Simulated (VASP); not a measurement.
# SrCa3 (Pm-3m) in VASP: further runs

SrCa3 is run at these levels: PBEsol; tasks: single point.

All numbers are computed with VASP 6.6.1; they aren't measurements. Logs are shortened: lines on timing, memory, paths and dates and some standing lists are left out, and cuts for length are marked.

### Step 1. The cell of the first run

It takes space group Pm-3m (No. 221, cubic). Conventional cell: a = 5.729 Å, b = 5.729 Å, c = 5.729 Å, α = 90.00°, β = 90.00°, γ = 90.00°. Within 5.3 Å of Sr (site symmetry m-3m) lie 12 Ca at 4.05 Å. Within 5.3 Å of Ca (site symmetry 4/mmm) lie 4 Sr at 4.05 Å and 8 Ca at 4.05 Å.

### Step 2. Single point, PBEsol (strained)

File INCAR:

```
SYSTEM = SrCa3
ALGO = Fast ; EDIFF = 1E-6
ENCUT = 520 ; GGA = PS
ISIF = 2 ; ISMEAR = 0
LASPH = .True. ; LCHARG = .False.
LREAL = .False. ; LWAVE = .False.
NBANDS = 28 ; NELM = 60
PREC = Accurate ; SIGMA = 0.1
```

File KPOINTS:

```
k-points
0
Gamma
  8 8 8
  0 0 0
```

File POSCAR:

```
SrCa3
1.0
    5.7288281425      0.0000000000      0.0000000000
    0.0000000000      5.7288281425      0.0000000000
    0.0000000000      0.0000000000      5.7288281425
Sr Ca
1 3
Direct
    0.0000000000      0.0000000000      0.0000000000
    0.0000000000      0.5000000000      0.5000000000
    0.5000000000      0.0000000000      0.5000000000
    0.5000000000      0.5000000000      0.0000000000
```

Potentials or basis: VASP PAW PBE potentials, release 64 (Sr_sv, Ca_sv).

On the command line:

```console
$ cat potpaw_PBE.64/Sr_sv/POTCAR potpaw_PBE.64/Ca_sv/POTCAR > POTCAR
$ mpirun -np 1 vasp_std > vasp.out
```

OUTCAR:

```text
SYSTEM = SrCa3
   EDIFF = 1E-6
   ENCUT = 520
   GGA = PS
   ISIF = 2
   ISMEAR = 0
   LASPH = .True.
   LREAL = .False.
   NELM = 60
   PREC = Accurate

 ion  position               nearest neighbor table
   1  0.000  0.000  0.000-   2 4.05   3 4.05   4 4.05   2 4.05   3 4.05   2 4.05   4 4.05   2 4.05
                             3 4.05   4 4.05   3 4.05   4 4.05
   2  0.000  0.500  0.500-   1 4.05   1 4.05   1 4.05   1 4.05
   3  0.500  0.000  0.500-   1 4.05   1 4.05   1 4.05   1 4.05
   4  0.500  0.500  0.000-   1 4.05   1 4.05   1 4.05   1 4.05

  LATTYP: Found a simple cubic cell.
 ALAT       =     5.7288281425

  Lattice vectors:

 A1 = (   5.7288281425,   0.0000000000,   0.0000000000)
 A2 = (   0.0000000000,   5.7288281425,   0.0000000000)
 A3 = (   0.0000000000,   0.0000000000,   5.7288281425)

Analysis of symmetry for initial positions (statically):
=====================================================================
 Subroutine PRICEL returns:
 Original cell was already a primitive cell.

 Routine SETGRP: Setting up the symmetry group for a
 simple cubic supercell.

 Subroutine GETGRP returns: Found 48 space group operations
 (whereof 48 operations were pure point group operations)
 out of a pool of 48 trial point group operations.

The static configuration has the point symmetry O_h .

Analysis of symmetry for dynamics (positions and initial velocities):
=====================================================================
 Subroutine PRICEL returns:
 Original cell was already a primitive cell.

 Routine SETGRP: Setting up the symmetry group for a
 simple cubic supercell.

 Subroutine GETGRP returns: Found 48 space group operations
 (whereof 48 operations were pure point group operations)
 out of a pool of 48 trial point group operations.

The dynamic configuration has the point symmetry O_h .

 Subroutine INISYM returns: Found 48 space group operations
 (whereof 48 operations are pure point group operations),
 and found     1 'primitive' translations

----------------------------------------------------------------------------------------

                                     Primitive cell

  volume of cell :     188.0171

  direct lattice vectors                    reciprocal lattice vectors
[... 84 lines left out ...]
   ICHARG =      2    charge: 1-file 2-atom 10-const
   ISPIN  =      1    spin polarized calculation?
   LNONCOLLINEAR =      F non collinear calculations
   LSORBIT =      F    spin-orbit coupling
   LASPH  =      T    aspherical Exc in radial PAW
   ENCUT  =  520.0 eV  38.22 Ry    6.18 a.u.  10.65 10.65 10.65*2*pi/ulx,y,z
   NELM   =     60;   NELMIN=  2; NELMDL= -5     # of ELM steps
   EDIFF  = 0.1E-05   stopping-criterion for ELM
   LREAL  =      F    real-space projection
   EDIFFG = 0.1E-04   stopping-criterion for IOM
   NSW    =      0    number of steps for IOM
   IBRION =     -1    ionic relax: 0-MD 1-quasi-New 2-CG
   NFREE  =      0    steps in history (QN), initial steepest desc. (CG)
   ISIF   =      2    stress and relaxation
   ISYM   =      2    0-nonsym 1-usesym 2-fastsym
   POTIM  = 0.5000    time-step for ionic-motion
   TEBEG  =    0.0;   TEEND  =   0.0 temperature during run
   PSTRESS=    0.0 pullay stress
   NELECT =      40.0000    total number of electrons
   NUPDOWN=      -1.0000    fix difference up-down
   EMIN   =  10.00;   EMAX   =-10.00  energy-range for DOS
   EFERMI =   0.00;   METHOD = LEGACY
   ISMEAR =     0;   SIGMA  =   0.10  broadening in eV -4-tet -1-fermi 0-gaus
   EFERMI_NEDOS =   21; number of points for ismear=-14 and -15
   IALGO  =     68    algorithm
   IMIX   =      4    mixing-type and parameters
     AMIX     =   0.40;   BMIX     =  1.00
     AMIX_MAG =   1.60;   BMIX_MAG =  1.00
  volume/ion in A,a.u.               =      47.00       317.20
  Fermi-wavevector in a.u.,A,eV,Ry     =   0.977303  1.846834 12.995200  0.955120
  Thomas-Fermi vector in A             =   2.107989
   LORBIT       =      0    0 simple, 1 ext, 2 COOP (PROOUT), +10 PAW based schemes
   GGA     = PS    functional components
   LHFCALC =     F    Hartree Fock is set to
   AEXX    =    0.0000 exact exchange contribution
   IVDW    =     0    specifies the selected vdW correction
   LEPSILON=     F    determine dielectric tensor
   LRPA    =     F    only Hartree local field effects (RPA)
 non-spin polarized calculation
 RMM-DIIS sequential band-by-band and
 Gauss-broadening in eV      SIGMA  =   0.10
  energy-cutoff  :      520.00
  volume of cell :      188.02
 maximum number of plane-waves:      5092
 NGX is ok and might be reduce to    48
   NGX = 21   NGY = 21   NGZ = 21

 number of electron      39.9999995 magnetization

 Free energy of the ion-electron system (eV)
  ---------------------------------------------------
  ext. energy  EPLUGINS =         0.00000000
  ---------------------------------------------------
  free energy    TOTEN  =        -8.14679057 eV

  energy without entropy =       -8.11278490  energy(sigma->0) =       -8.12978773

 E-fermi :   1.6322     XC(G=0):  -7.5921

 val. band max:        1.6146391003   @ k =   0.3750   0.2500   0.1250
 cond. band min:       1.6418186314   @ k =   0.5000   0.1250   0.0000
 fundamental gap:      0.0271795311
 Fermi energy:         1.6322270189

 k-point     1 :       0.0000    0.0000    0.0000
  band No.  band energies     occupation
      1     -40.4374      2.00000
      2     -40.4291      2.00000
      3     -40.4291      2.00000
      4     -34.6115      2.00000
      5     -21.5195      2.00000
      6     -21.5195      2.00000
[... 733 lines left out ...]
     27       3.3861      0.00000
     28       3.4461      0.00000

 [... further k-points ...]
[... 5 lines left out ...]
  --------------------------------------------------------------------------------------
  -------------------------------------------------------------------------------------
  Total       -1.3885602     -1.3885602     -1.3885602      0.0000000     -0.0000000      0.0000000
  in kB      -11.8325385    -11.8325385    -11.8325385      0.0000000     -0.0000000      0.0000000
  external PRESSURE =     -11.8325385 kB  Pullay stress =       0.0000000 kB

 VOLUME and BASIS-vectors are now :
 -----------------------------------------------------------------------------
  energy-cutoff  :      520.00
  volume of cell :      188.02
      direct lattice vectors                 reciprocal lattice vectors
     5.728828143  0.000000000  0.000000000     0.174555769  0.000000000  0.000000000
     0.000000000  5.728828143  0.000000000     0.000000000  0.174555769  0.000000000
     0.000000000  0.000000000  5.728828143     0.000000000  0.000000000  0.174555769

 POSITION                                       TOTAL-FORCE (eV/Angst)
 -----------------------------------------------------------------------------------
      0.00000      0.00000      0.00000         0.000000      0.000000      0.000000
      0.00000      2.86441      2.86441         0.000000      0.000000      0.000000
      2.86441      0.00000      2.86441         0.000000      0.000000      0.000000
      2.86441      2.86441      0.00000         0.000000      0.000000      0.000000
 -----------------------------------------------------------------------------------
    total drift:                                0.000000      0.000000     -0.000000

  FREE ENERGIE OF THE ION-ELECTRON SYSTEM (eV)
  ---------------------------------------------------
  free  energy   TOTEN  =        -8.1467905697 eV

  energy  without entropy=       -8.1127848977  energy(sigma->0) =       -8.12978773
```

OSZICAR:

```text
N       E                     dE             d eps       ncg     rms          rms(c)
DAV:   1     0.361888645856E+03    0.36189E+03   -0.19112E+04  1976   0.128E+03
DAV:   2     0.165021308675E+02   -0.34539E+03   -0.34129E+03  2068   0.369E+02
DAV:   3    -0.575754642910E+01   -0.22260E+02   -0.21942E+02  3180   0.698E+01
[... 42 lines left out ...]
RMM:  46    -0.814678588633E+01   -0.13061E-05   -0.14620E-05  1030   0.699E-03    0.140E-02
RMM:  47    -0.814678738622E+01   -0.14999E-05   -0.16131E-05  1033   0.674E-03    0.143E-02
RMM:  48    -0.814678846497E+01   -0.10787E-05   -0.11897E-05  1003   0.637E-03    0.147E-02
RMM:  49    -0.814678965854E+01   -0.11936E-05   -0.12953E-05   988   0.611E-03    0.151E-02
RMM:  50    -0.814679056968E+01   -0.91114E-06   -0.97130E-06   997   0.585E-03
   1 F= -.81467906E+01 E0= -.81297877E+01  d E =-.340057E-01
```

stdout:

```text
POSCAR found type information on POSCAR SrCa
 POSCAR found :  2 types and       4 ions
 scaLAPACK will be used
 -----------------------------------------------------------------------------
|                                                                             |
|                                                                             |
|     You enforced a specific xc type in the INCAR file but a different       |
|     I HOPE YOU KNOW WHAT YOU ARE DOING!                                     |
|                                                                             |
 -----------------------------------------------------------------------------

 LDA part: xc-table for (Slater+PW92), standard interpolation
 POSCAR, INCAR and KPOINTS ok, starting setup
 FFT: planning ... GRIDC
 FFT: planning ... GRID_SOFT
 FFT: planning ... GRID
 WAVECAR not read
 entering main loop
WARNING in EDDRMM: call to ZHEGV failed, returncode =   6  3     21
WARNING in EDDRMM: call to ZHEGV failed, returncode =   6  3     15
WARNING in EDDRMM: call to ZHEGV failed, returncode =   8  4     28
WARNING in EDDRMM: call to ZHEGV failed, returncode =   8  4      9
WARNING in EDDRMM: call to ZHEGV failed, returncode =   6  3     19
WARNING in EDDRMM: call to ZHEGV failed, returncode =   6  3     22
WARNING in EDDRMM: call to ZHEGV failed, returncode =   6  3     21
```

It took 7 min on 1 thread of Intel Xeon 6975P-C (Granite Rapids), shared host; peak memory 0.44 GiB.

Results:

```yaml
Free_energy: -8.1468 eV
Pressure: -1.2 GPa
Band_gap_on_the_k_mesh: zero (band 20 reaches 1.93 eV, above the bottom of band 21 at 1.37 eV)
```

Caveat: the cell differs from its parent crystal (strained); the PAW data sets were made with another functional, which shifts forces and pressure a little.

### Step 3. Single point, PBEsol (strained)

File INCAR:

```
SYSTEM = SrCa3
PREC     = Accurate       ! precision mode
ENCUT    = 520            ! plane-wave cutoff, eV
EDIFF    = 1E-6           ! SCF threshold, eV
ISMEAR   = 0              ! smearing method
SIGMA    = 0.1            ! smearing width, eV
LREAL    = .FALSE.        ! projectors in reciprocal space
LASPH    = .TRUE.         ! aspherical terms in the spheres
NELM     = 60             ! most SCF steps
ALGO     = Fast           ! electronic algorithm
ISIF     = 2              ! what is computed and relaxed
LWAVE    = .FALSE.        ! write WAVECAR
LCHARG   = .FALSE.        ! write CHGCAR
GGA      = PS             ! functional
NBANDS   = 28             ! bands
```

File KPOINTS:

```
Automatic mesh
0
G
  8 8 8
  0 0 0
```

File POSCAR:

```
SrCa3
1.0
    5.7594700070      0.0000000000      0.0000000000
    0.0000000000      5.7594700070      0.0000000000
    0.0000000000      0.0000000000      5.7594700070
Sr Ca
1 3
Direct
    0.0000000000      0.0000000000      0.0000000000
    0.0000000000      0.5000000000      0.5000000000
    0.5000000000      0.0000000000      0.5000000000
    0.5000000000      0.5000000000      0.0000000000
```

Potentials or basis: VASP PAW PBE potentials, release 64 (Sr_sv, Ca_sv).

On the command line:

```console
$ cat potpaw_PBE.64/Sr_sv/POTCAR potpaw_PBE.64/Ca_sv/POTCAR > POTCAR
$ mpirun -np 1 vasp_std > vasp.out
```

Run time: 7.2 min. Hardware: 1 thread of Intel Xeon 6975P-C (Granite Rapids), shared host; peak memory 0.42 GiB.

It converged, with:

```
Free energy            : -8.1233 eV
Pressure               : -1.4 GPa
Band gap on the k mesh : zero (band 20 reaches 1.87 eV, above the bottom of band 21 at 1.30 eV)
```

Levels at points of the mesh, in eV from the Fermi level:
| k point | band 16 | band 17 | band 18 | band 19 | band 20 | band 21 | band 22 | band 23 | band 24 | band 25 |
| --- | --- | --- | --- | --- | --- | --- | --- | --- | --- | --- |
| (0.00, 0.00, 0.00) | -18.28 | -3.83 | -0.54 | -0.54 | -0.29 | 0.53 | 0.53 | 0.53 | 0.89 | 0.89 |
| (0.50, 0.00, 0.00) | -18.29 | -2.57 | -2.56 | 0.09 | 0.30 | 0.53 | 0.53 | 0.75 | 0.75 | 1.23 |
| (0.50, 0.50, 0.00) | -18.29 | -1.60 | -1.43 | -1.43 | -1.40 | 0.83 | 0.83 | 0.86 | 1.10 | 1.33 |
| (0.50, 0.50, 0.50) | -18.29 | -1.10 | -1.10 | -1.10 | -0.77 | -0.27 | -0.07 | -0.07 | -0.07 | 2.03 |

Caveat: the cell differs from its parent crystal (strained); the PAW data sets were made with another functional, which shifts forces and pressure a little.
